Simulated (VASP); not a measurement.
# Relaxed cell of PIr2: a test of cutoff and mesh, part 2 of 2

Aim: test the relaxed volume of PIr2 against cutoff and mesh. The starting structure is a measured crystal structure from the Crystallography Open Database. The first relaxation on each setting starts from this cell expanded by 3 % in volume.

VASP 6.6.1.

Results so far: reference 14.17 Å³ an atom; a cutoff of 260 eV 14.13 Å³ an atom; a 6×6×6 mesh 14.18 Å³ an atom.

## Step 5: Relaxation with a cutoff of 600 eV

Level of this step: PBEsol; plane waves and PAW (Ir, P) (VASP).

Against step 2 the input has ENCUT = 600. This run starts from the cell of an earlier relaxation, which isn't shown; the restart sets up the plane waves anew.

INCAR reads:

```
SYSTEM = PIr2
PREC = Accurate
ENCUT = 600
EDIFF = 1E-06
NELM = 100
ISMEAR = 1
SIGMA = 0.15
LREAL = .FALSE.
ALGO = Normal
GGA = PS
NBANDS = 17
LASPH = .TRUE.
LORBIT = 11
LWAVE = .FALSE.
LCHARG = .FALSE.
KPAR = 4
IBRION = 2
NSW = 50
ISIF = 3
EDIFFG = -0.006
```

POSCAR reads:

```
PIr2
1.0
    0.0000000000      2.7701216966      2.7701216966
    2.7701216966      0.0000000000      2.7701216966
    2.7701216966      2.7701216966      0.0000000000
Ir P
2 1
Direct
    0.7500000000      0.7500000000      0.7500000000
    0.2500000000      0.2500000000      0.2500000000
    0.0000000000      0.0000000000      0.0000000000
```

KPOINTS reads:

```
Automatic mesh
0
Gamma
12 12 12
0 0 0
```

Potentials, in the order of the species: Ir and P (PBE family, release 64).

On the command line:

```sh
> mpirun -np 4 vasp_std
```

The program printed:

```text
[... set-up lines as in an earlier step ...]
 entering main loop
       N       E                     dE             d eps       ncg     rms          rms(c)
DAV:   1     0.201429667239E+03    0.20143E+03   -0.11336E+04  2448   0.142E+03
DAV:   2    -0.164386038978E+02   -0.21787E+03   -0.20770E+03  2449   0.369E+02
DAV:   3    -0.276413910303E+02   -0.11203E+02   -0.10945E+02  3240   0.872E+01
DAV:   4    -0.278642298928E+02   -0.22284E+00   -0.22225E+00  2993   0.123E+01
[...]
DAV:  10    -0.267136545087E+02    0.13095E-03   -0.48873E-04  3251   0.250E-01    0.433E-02
DAV:  11    -0.267136406970E+02    0.13812E-04   -0.33512E-05  3093   0.578E-02    0.325E-02
DAV:  12    -0.267136399539E+02    0.74312E-06   -0.35083E-06  3126   0.107E-02
   1 F= -.26713640E+02 E0= -.26713597E+02  d E =-.267136E+02
[...]
reached required accuracy - stopping structural energy minimisation
```

Wall time 9.6 s (4 MPI ranks of Intel Xeon Platinum 8559C (Emerald Rapids), shared host); peak memory 0.83 GiB.

Parts of OUTCAR (step 5):

```text
  Total       -0.0016039     -0.0016039     -0.0016039     -0.0000000      0.0000000      0.0000000
  in kB       -0.0604444     -0.0604444     -0.0604444     -0.0000000      0.0000000      0.0000000
  external PRESSURE =      -0.0604444 kB  Pullay stress =       0.0000000 kB

 POSITION                                       TOTAL-FORCE (eV/Angst)
 -----------------------------------------------------------------------------------
      4.15518      4.15518      4.15518        -0.000000     -0.000000     -0.000000
      1.38506      1.38506      1.38506         0.000000      0.000000      0.000000
      0.00000      0.00000      0.00000        -0.000000     -0.000000     -0.000000
 -----------------------------------------------------------------------------------
    total drift:                               -0.000000     -0.000000      0.000000

  FREE ENERGIE OF THE ION-ELECTRON SYSTEM (eV)
  ---------------------------------------------------
  free  energy   TOTEN  =       -26.7136399539 eV

  energy  without entropy=      -26.7135097625  energy(sigma->0) =      -26.71359656

[... 2 parts as in an earlier step ...]

[... 2 further parts left out ...]
[key lines of the parts left out:]
E-fermi :   9.7877
```

With a cutoff of 600 eV the cell ends at 14.171 Å³ an atom, +0.02 % from the reference; the bulk modulus is 306.6 GPa against 306.9 GPa.

## Step 6: Relaxation with a 16×16×16 mesh

Against step 2 the input has a 16×16×16 mesh. This run starts from the cell of an earlier relaxation, which isn't shown; the restart sets up the plane waves anew.

INCAR: that of step 5 with these lines changed.

```diff
@@ -2,3 +2,3 @@
 PREC = Accurate
-ENCUT = 600
+ENCUT = 450
 EDIFF = 1E-06
```

POSCAR reads:

```
PIr2
1.0
    0.0000000000      2.7700492997      2.7700492997
    2.7700492997      0.0000000000      2.7700492997
    2.7700492997      2.7700492997      0.0000000000
Ir P
2 1
Direct
    0.7500000000      0.7500000000      0.7500000000
    0.2500000000      0.2500000000      0.2500000000
    0.0000000000      0.0000000000      0.0000000000
```

KPOINTS reads:

```
Automatic mesh
0
Gamma
16 16 16
0 0 0
```

On the command line:

```sh
> mpirun -np 4 vasp_std
```

The program printed:

```text
[... set-up lines as in an earlier step ...]
 entering main loop
       N       E                     dE             d eps       ncg     rms          rms(c)
DAV:   1     0.171962179307E+03    0.17196E+03   -0.94966E+03  4930   0.112E+03
DAV:   2    -0.184823713249E+02   -0.19044E+03   -0.18163E+03  4935   0.337E+02
DAV:   3    -0.277060126162E+02   -0.92236E+01   -0.90099E+01  6695   0.758E+01
DAV:   4    -0.278614679670E+02   -0.15546E+00   -0.15502E+00  5860   0.103E+01
[...]
DAV:  10    -0.267136739523E+02    0.13335E-03   -0.46691E-04  6671   0.240E-01    0.527E-02
DAV:  11    -0.267136585327E+02    0.15420E-04   -0.34223E-05  6303   0.544E-02    0.325E-02
DAV:  12    -0.267136578503E+02    0.68232E-06   -0.40189E-06  6325   0.115E-02
   1 F= -.26713658E+02 E0= -.26713900E+02  d E =-.267137E+02
[...]
reached required accuracy - stopping structural energy minimisation
```

Run time: 13 s. Hardware: 4 MPI ranks; peak memory 0.82 GiB; 48 s of CPU time.

From OUTCAR (step 6):

```text
  Total       -0.0004652     -0.0004652     -0.0004652      0.0000000     -0.0000000      0.0000000
  in kB       -0.0175344     -0.0175344     -0.0175344      0.0000000     -0.0000000      0.0000000
  external PRESSURE =      -0.0175344 kB  Pullay stress =       0.0000000 kB

 POSITION                                       TOTAL-FORCE (eV/Angst)
 -----------------------------------------------------------------------------------
      4.15507      4.15507      4.15507         0.000000      0.000000     -0.000000
      1.38502      1.38502      1.38502        -0.000000     -0.000000      0.000000
      0.00000      0.00000      0.00000         0.000000      0.000000     -0.000000
 -----------------------------------------------------------------------------------
    total drift:                                0.000000      0.000000     -0.000000

  FREE ENERGIE OF THE ION-ELECTRON SYSTEM (eV)
  ---------------------------------------------------
  free  energy   TOTEN  =       -26.7136578503 eV

  energy  without entropy=      -26.7143849901  energy(sigma->0) =      -26.71390023

[... 1 part as in an earlier step ...]

[... 3 further parts left out ...]
[key lines of the parts left out:]
E-fermi :   9.7864
```

With a 16×16×16 mesh the cell ends at 14.170 Å³ an atom, +0.02 % from the reference; the bulk modulus is 306.9 GPa against 306.9 GPa.

## Step 7: All runs side by side

| run | volume (Å³/atom) | change (%) | bulk modulus (GPa) | pressure left (GPa) | core minutes |
| --- | --- | --- | --- | --- | --- |
| reference | 14.168 | - | 306.9 | 0.0 | 1.85 |
| a cutoff of 260 eV | 14.132 | -0.25 | 309.5 | 0.01 | 1.11 |
| a 6×6×6 mesh | 14.182 | 0.1 | 306.4 | -0.01 | 1.03 |
| a cutoff of 600 eV | 14.171 | 0.02 | 306.6 | -0.01 | 2.64 |
| a 16×16×16 mesh | 14.17 | 0.02 | 306.9 | 0.0 | 3.19 |

Core minutes are wall time times ranks, summed over the relaxations behind a row (those for a bulk modulus apart), on shared hosts.

## Step 8: What came out

```
volume of the reference                          : 14.17 Å³/atom
volume against the reference, a cutoff of 260 eV : -0.25 %
volume against the reference, a 6×6×6 mesh       : +0.10 %
volume against the reference, a cutoff of 600 eV : +0.02 %
volume against the reference, a 16×16×16 mesh    : +0.02 %
```

**Reading.** The volume moves most with a cutoff of 260 eV: -0.25 % against the reference (450 eV, 12×12×12 mesh). On finer settings it changes by +0.02 % with a cutoff of 600 eV and +0.02 % with a 16×16×16 mesh. A cell that shrinks at the lower cutoff is the usual mark of Pulay stress, the error that a plane-wave basis makes when it is kept while the volume changes. The bulk modulus stays within 2 %. Further runs on this material are not shown.

[Lines on the potential files, build, host, timing and source positions are cut from VASP's logs without a mark.]

[Logs are printed without paths, hosts, clocks, repeated set-up lines and the standing remarks that a program may print on its own settings, such as how far it seeks lower states.]

[Hosts, paths, dates, database ids (printed as entryN), source tags and the programs' standing remarks are cut or masked in the printed files.]
